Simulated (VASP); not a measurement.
# LaRu2 (Fd-3m) in VASP: reference runs

Aim: a first look at LaRu2 with PBE, on the cell as given and on a disturbed one.

Program: VASP 6.6.1. These are calculated values, not measurements. Logs are shortened: lines on timing, memory, paths and dates and some standing lists are left out, and cuts for length are marked.

### 1 The structure

It takes space group Fd-3m (No. 227, cubic). Conventional cell: a = 7.710 Å, b = 7.710 Å, c = 7.710 Å, α = 90.00°, β = 90.00°, γ = 90.00°. Around La (site symmetry -43m) lie 12 Ru at 3.20 Å and 4 La at 3.34 Å. Ru (site symmetry -3m) is surrounded by 6 Ru at 2.73 Å.

### 2 Single point, PBE (atoms moved at random, drawn with an rms of 0.05 Å)

The input, INCAR:

```
PREC     = Accurate       # precision mode
ENCUT    = 520            # plane-wave cutoff, eV
EDIFF    = 1E-7           # SCF threshold, eV
ISMEAR   = -1             # smearing method
SIGMA    = 0.05           # smearing width, eV
LREAL    = F              # projectors in reciprocal space
LASPH    = T              # aspherical terms in the spheres
NELM     = 100            # most SCF steps
ALGO     = Normal         # electronic algorithm
ISIF     = 2              # what is computed and relaxed
LWAVE    = F              # write WAVECAR
LCHARG   = F              # write CHGCAR
GGA      = PE             # functional
NBANDS   = 48             # bands
```

The input, KPOINTS:

```
Automatic mesh
0
Gamma
  6 6 6
```

The input, POSCAR:

```
LaRu2
1.0
    0.0000000000      3.8550000000      3.8550000000
    3.8550000000      0.0000000000      3.8550000000
    3.8550000000      3.8550000000      0.0000000000
La Ru
2 4
Direct
    0.7319820000      0.7461950000      0.7600080000
    0.5007200000      0.5015270000      0.4999390000
    0.1408340000      0.6166560000      0.1272300000
    0.1237530000      0.1417460000      0.6099460000
    0.6310510000      0.1282340000      0.1245240000
    0.1309260000      0.1248410000      0.1237910000
```

Potentials or basis: VASP PAW PBE potentials, release 64 (La, Ru_pv).

Started as:

```bash
$ cat potpaw_PBE.64/La/POTCAR potpaw_PBE.64/Ru_pv/POTCAR > POTCAR
$ mpirun -np 1 vasp_std > vasp.out
```

OUTCAR:

```text
PREC = Accurate
   ENCUT = 520
   EDIFF = 1E-7
   ISMEAR = -1
   LREAL = F
   LASPH = T
   NELM = 100
   ISIF = 2
   GGA = PE

 ion  position               nearest neighbor table
   1  0.732  0.746  0.760-   3 3.05   5 3.11   6 3.12   4 3.16   4 3.18   5 3.19   6 3.22   5 3.24
                             3 3.25   2 3.28   6 3.29   2 3.29   3 3.31   4 3.31   2 3.36   2 3.42
   2  0.501  0.502  0.500-   3 3.14   4 3.15   4 3.17   5 3.18   6 3.18   3 3.18   6 3.19   5 3.21
                             6 3.22   5 3.22   4 3.23   3 3.24   1 3.28   1 3.29   1 3.36   1 3.42
   3  0.141  0.617  0.127-   4 2.61   5 2.67   6 2.72   6 2.73   5 2.78   4 2.84   1 3.05   2 3.14
                             2 3.18   2 3.24   1 3.25   1 3.31
   4  0.124  0.142  0.610-   3 2.61   6 2.68   5 2.71   5 2.75   6 2.78   3 2.84   2 3.15   1 3.16
                             2 3.17   1 3.18   2 3.23   1 3.31
   5  0.631  0.128  0.125-   3 2.67   4 2.71   6 2.71   6 2.74   4 2.75   3 2.78   1 3.11   2 3.18
                             1 3.19   2 3.21   2 3.22   1 3.24
   6  0.131  0.125  0.124-   4 2.68   5 2.71   3 2.72   3 2.73   5 2.74   4 2.78   1 3.12   2 3.18
                             2 3.19   2 3.22   1 3.22   1 3.29

  LATTYP: Found a face centered cubic cell.
 ALAT       =     7.7100000000

  Lattice vectors:

 A1 = (   0.0000000000,   3.8550000000,   3.8550000000)
 A2 = (   3.8550000000,   0.0000000000,   3.8550000000)
 A3 = (   3.8550000000,   3.8550000000,   0.0000000000)

Analysis of symmetry for initial positions (statically):
=====================================================================
 Subroutine PRICEL returns:
 Original cell was already a primitive cell.

 Routine SETGRP: Setting up the symmetry group for a
 face centered cubic supercell.

 Subroutine GETGRP returns: Found  1 space group operations
 (whereof  1 operations were pure point group operations)
 out of a pool of 48 trial point group operations.

The static configuration has the point symmetry C_1 .

Analysis of symmetry for dynamics (positions and initial velocities):
=====================================================================
 Subroutine PRICEL returns:
 Original cell was already a primitive cell.

 Routine SETGRP: Setting up the symmetry group for a
 face centered cubic supercell.

 Subroutine GETGRP returns: Found  1 space group operations
 (whereof  1 operations were pure point group operations)
 out of a pool of 48 trial point group operations.

[... 106 lines left out ...]
   ENCUT  =  520.0 eV  38.22 Ry    6.18 a.u.  10.14 10.14 10.14*2*pi/ulx,y,z
   NELM   =    100;   NELMIN=  2; NELMDL= -5     # of ELM steps
   EDIFF  = 0.1E-06   stopping-criterion for ELM
   LREAL  =      F    real-space projection
   EDIFFG = 0.1E-05   stopping-criterion for IOM
   NSW    =      0    number of steps for IOM
   IBRION =     -1    ionic relax: 0-MD 1-quasi-New 2-CG
   NFREE  =      0    steps in history (QN), initial steepest desc. (CG)
   ISIF   =      2    stress and relaxation
   ISYM   =      2    0-nonsym 1-usesym 2-fastsym
   POTIM  = 0.5000    time-step for ionic-motion
   TEBEG  =    0.0;   TEEND  =   0.0 temperature during run
   PSTRESS=    0.0 pullay stress
   NELECT =      78.0000    total number of electrons
   NUPDOWN=      -1.0000    fix difference up-down
   EMIN   =  10.00;   EMAX   =-10.00  energy-range for DOS
   EFERMI =   0.00;   METHOD = LEGACY
   ISMEAR =    -1;   SIGMA  =   0.05  broadening in eV -4-tet -1-fermi 0-gaus
   EFERMI_NEDOS =   21; number of points for ismear=-14 and -15
   IALGO  =     38    algorithm
   IMIX   =      4    mixing-type and parameters
     AMIX     =   0.40;   BMIX     =  1.00
     AMIX_MAG =   1.60;   BMIX_MAG =  1.00
  volume/ion in A,a.u.               =      19.10       128.87
  Fermi-wavevector in a.u.,A,eV,Ry     =   1.440142  2.721474 28.218605  2.074009
  Thomas-Fermi vector in A             =   2.558919
   LORBIT       =      0    0 simple, 1 ext, 2 COOP (PROOUT), +10 PAW based schemes
   GGA     = PE    functional components
   LHFCALC =     F    Hartree Fock is set to
   AEXX    =    0.0000 exact exchange contribution
   IVDW    =     0    specifies the selected vdW correction
   LEPSILON=     F    determine dielectric tensor
   LRPA    =     F    only Hartree local field effects (RPA)
 non-spin polarized calculation
  energy-cutoff  :      520.00
  volume of cell :      114.58
 maximum number of plane-waves:      3119
 NGX is ok and might be reduce to    42
   NGX = 21   NGY = 21   NGZ = 21

 number of electron      78.0000002 magnetization

 Free energy of the ion-electron system (eV)
  ---------------------------------------------------
  ext. energy  EPLUGINS =         0.00000000
  ---------------------------------------------------
  free energy    TOTEN  =       -47.23819682 eV

  energy without entropy =      -47.17134505  energy(sigma->0) =      -47.20477094

 E-fermi :  10.7201     XC(G=0): -12.2387

 val. band max:       10.7186420946   @ k =   0.0000   0.1667   0.3333
 cond. band min:      10.7211342832   @ k =   0.1667   0.0000   0.1667
 fundamental gap:      0.0024921886
 Fermi energy:        10.7201450929

 k-point     1 :       0.0000    0.0000    0.0000
  band No.  band energies     occupation
      1     -32.0462      2.00000
      2     -31.5986      2.00000
      3     -31.5864      2.00000
      4     -31.5767      2.00000
      5     -31.4181      2.00000
      6     -31.4093      2.00000
[... 1213 lines left out ...]
     47      13.1863      0.00000
     48      13.3566      0.00000

 [... further k-points ...]
[... 5 lines left out ...]
  --------------------------------------------------------------------------------------
  -------------------------------------------------------------------------------------
  Total        0.5175517      0.3253478      0.4098177      0.0464029     -0.0521303      0.0436105
  in kB        7.2370433      4.5494124      5.7305744      0.6488620     -0.7289502      0.6098161
  external PRESSURE =       5.8390100 kB  Pullay stress =       0.0000000 kB

 VOLUME and BASIS-vectors are now :
 -----------------------------------------------------------------------------
  energy-cutoff  :      520.00
  volume of cell :      114.58
      direct lattice vectors                 reciprocal lattice vectors
     0.000000000  3.855000000  3.855000000    -0.129701686  0.129701686  0.129701686
     3.855000000  0.000000000  3.855000000     0.129701686 -0.129701686  0.129701686
     3.855000000  3.855000000  0.000000000     0.129701686  0.129701686 -0.129701686

 POSITION                                       TOTAL-FORCE (eV/Angst)
 -----------------------------------------------------------------------------------
      5.80641      5.75162      5.69837        -0.017263      0.224075      0.664309
      3.86065      3.85754      3.86366         0.093318      0.018786      0.016981
      2.86768      1.03339      2.92012         0.349004     -0.483459     -0.052821
      2.89777      2.82841      1.02350         0.091284      0.206236     -0.389065
      0.97438      2.91274      2.92704        -0.415180      0.324124      0.152469
      0.95848      0.98193      0.98598        -0.101163     -0.289762     -0.391872
 -----------------------------------------------------------------------------------
    total drift:                               -0.000153      0.000357      0.000205

  FREE ENERGIE OF THE ION-ELECTRON SYSTEM (eV)
  ---------------------------------------------------
  free  energy   TOTEN  =       -47.2381968238 eV

  energy  without entropy=      -47.1713450473  energy(sigma->0) =      -47.20477094
```

OSZICAR:

```text
N       E                     dE             d eps       ncg     rms          rms(c)
DAV:   1     0.102816000132E+04    0.10282E+04   -0.37212E+04 13232   0.259E+03
DAV:   2     0.951263465680E+02   -0.93303E+03   -0.89180E+03 12088   0.550E+02
DAV:   3    -0.300831253809E+02   -0.12521E+03   -0.11891E+03 15928   0.205E+02
DAV:   4    -0.495944875729E+02   -0.19511E+02   -0.18199E+02 20592   0.618E+01
[... 10 lines left out ...]
DAV:  15    -0.472382056913E+02    0.37696E-04   -0.35057E-04 18152   0.162E-01    0.285E-02
DAV:  16    -0.472381982659E+02    0.74255E-05   -0.64319E-05 20608   0.617E-02    0.764E-03
DAV:  17    -0.472381970020E+02    0.12639E-05   -0.45444E-06 18056   0.155E-02    0.413E-03
DAV:  18    -0.472381968712E+02    0.13077E-06   -0.72088E-07 14320   0.754E-03    0.137E-03
DAV:  19    -0.472381968238E+02    0.47445E-07   -0.15461E-07  8736   0.371E-03
   1 F= -.47238197E+02 E0= -.47204771E+02  d E =-.668518E-01
```

stdout:

```text
POSCAR found type information on POSCAR LaRu
 POSCAR found :  2 types and       6 ions
 scaLAPACK will be used
 LDA part: xc-table for (Slater+PW92), standard interpolation
 POSCAR, INCAR and KPOINTS ok, starting setup
 FFT: planning ... GRIDC
 FFT: planning ... GRID_SOFT
 FFT: planning ... GRID
 WAVECAR not read
 entering main loop
```

Wall time 17 min (1 thread of AMD EPYC 7R13 (Zen 3), shared host); peak memory 0.59 GiB.

What came out:

```
Free energy            : -47.2382 eV
Pressure               : 0.6 GPa
Largest force          : 0.701 eV/Å
Band gap on the k mesh : none (metal or under the smearing width)
```

Forces on the atoms (eV/Å):
```
La  -0.017  0.224  0.664
La   0.093  0.019  0.017
Ru   0.349 -0.483 -0.053
Ru   0.091  0.206 -0.389
Ru  -0.415  0.324  0.152
Ru  -0.101 -0.290 -0.392
```

Levels at points of the mesh, in eV from the Fermi level:
| k point | band 36 | band 37 | band 38 | band 39 | band 40 | band 41 | band 42 | band 43 |
| --- | --- | --- | --- | --- | --- | --- | --- | --- |
| (0.00, 0.00, 0.00) | -0.01 | 0.02 | 0.03 | 0.05 | 0.09 | 1.31 | 1.42 | 1.56 |
| (0.50, 0.00, 0.00) | -1.06 | -0.20 | -0.08 | -0.05 | 0.37 | 0.39 | 1.37 | 1.40 |
| (0.00, 0.50, 0.00) | -1.06 | -0.20 | -0.09 | -0.07 | 0.37 | 0.40 | 1.25 | 1.33 |
| (0.00, 0.00, 0.50) | -1.05 | -0.21 | -0.13 | -0.09 | 0.41 | 0.42 | 1.14 | 1.22 |
| (0.50, 0.50, 0.50) | -1.06 | -0.23 | -0.14 | -0.10 | 0.40 | 0.42 | 1.11 | 1.19 |
| (0.50, 0.50, 0.00) | -1.41 | -0.67 | -0.62 | -0.03 | 0.09 | 0.22 | 0.29 | 1.58 |
| (0.00, 0.50, 0.50) | -1.45 | -0.68 | -0.63 | 0.03 | 0.16 | 0.19 | 0.22 | 1.57 |
| (0.50, 0.00, 0.50) | -1.44 | -0.66 | -0.63 | -0.01 | 0.05 | 0.17 | 0.32 | 1.50 |

The run has no spin-orbit coupling, so splittings on La are missing.

### 3 Single point, PBE

The input, INCAR:

```
ALGO = Normal
EDIFF = 1E-7
ENCUT = 520
GGA = PE
ISIF = 2
ISMEAR = -1
LASPH = True
LCHARG = False
LREAL = False
LWAVE = False
NBANDS = 48
NELM = 80
PREC = Accurate
SIGMA = 0.05
```

The input, KPOINTS:

```
k-points
0
Gamma
  6 6 6
```

The input, POSCAR:

```
LaRu2
1.0
    0.0000000000      3.8550000000      3.8550000000
    3.8550000000      0.0000000000      3.8550000000
    3.8550000000      3.8550000000      0.0000000000
La Ru
2 4
Direct
    0.7500000000      0.7500000000      0.7500000000
    0.5000000000      0.5000000000      0.5000000000
    0.1250000000      0.6250000000      0.1250000000
    0.1250000000      0.1250000000      0.6250000000
    0.6250000000      0.1250000000      0.1250000000
    0.1250000000      0.1250000000      0.1250000000
```

Potentials or basis: VASP PAW PBE potentials, release 64 (La, Ru_pv).

Started as:

```bash
$ cat potpaw_PBE.64/La/POTCAR potpaw_PBE.64/Ru_pv/POTCAR > POTCAR
$ mpirun -np 1 vasp_std > vasp.out
```

Wall time 1.8 min (1 thread of Intel Xeon Platinum 8488C (Sapphire Rapids), shared host); peak memory 0.29 GiB.

The run converged. Its results:

```
Free energy            : -47.3110 eV
Pressure               : 0.1 GPa
Band gap on the k mesh : none (metal or under the smearing width)
```

Levels at points of the mesh, in eV from the Fermi level:
| k point | band 35 | band 36 | band 37 | band 38 | band 39 | band 40 | band 41 | band 42 | band 43 | band 44 |
| --- | --- | --- | --- | --- | --- | --- | --- | --- | --- | --- |
| (0.00, 0.00, 0.00) | -0.24 | 0.01 | 0.01 | 0.01 | 0.06 | 0.06 | 1.42 | 1.42 | 1.42 | 2.04 |
| (0.50, 0.00, 0.00) | -1.07 | -1.07 | -0.21 | -0.09 | -0.09 | 0.40 | 0.40 | 1.23 | 1.23 | 1.79 |
| (0.50, 0.50, 0.00) | -1.50 | -1.50 | -0.66 | -0.66 | 0.10 | 0.10 | 0.17 | 0.17 | 1.58 | 1.58 |

Spin-orbit coupling is left out, which matters for the levels of La.
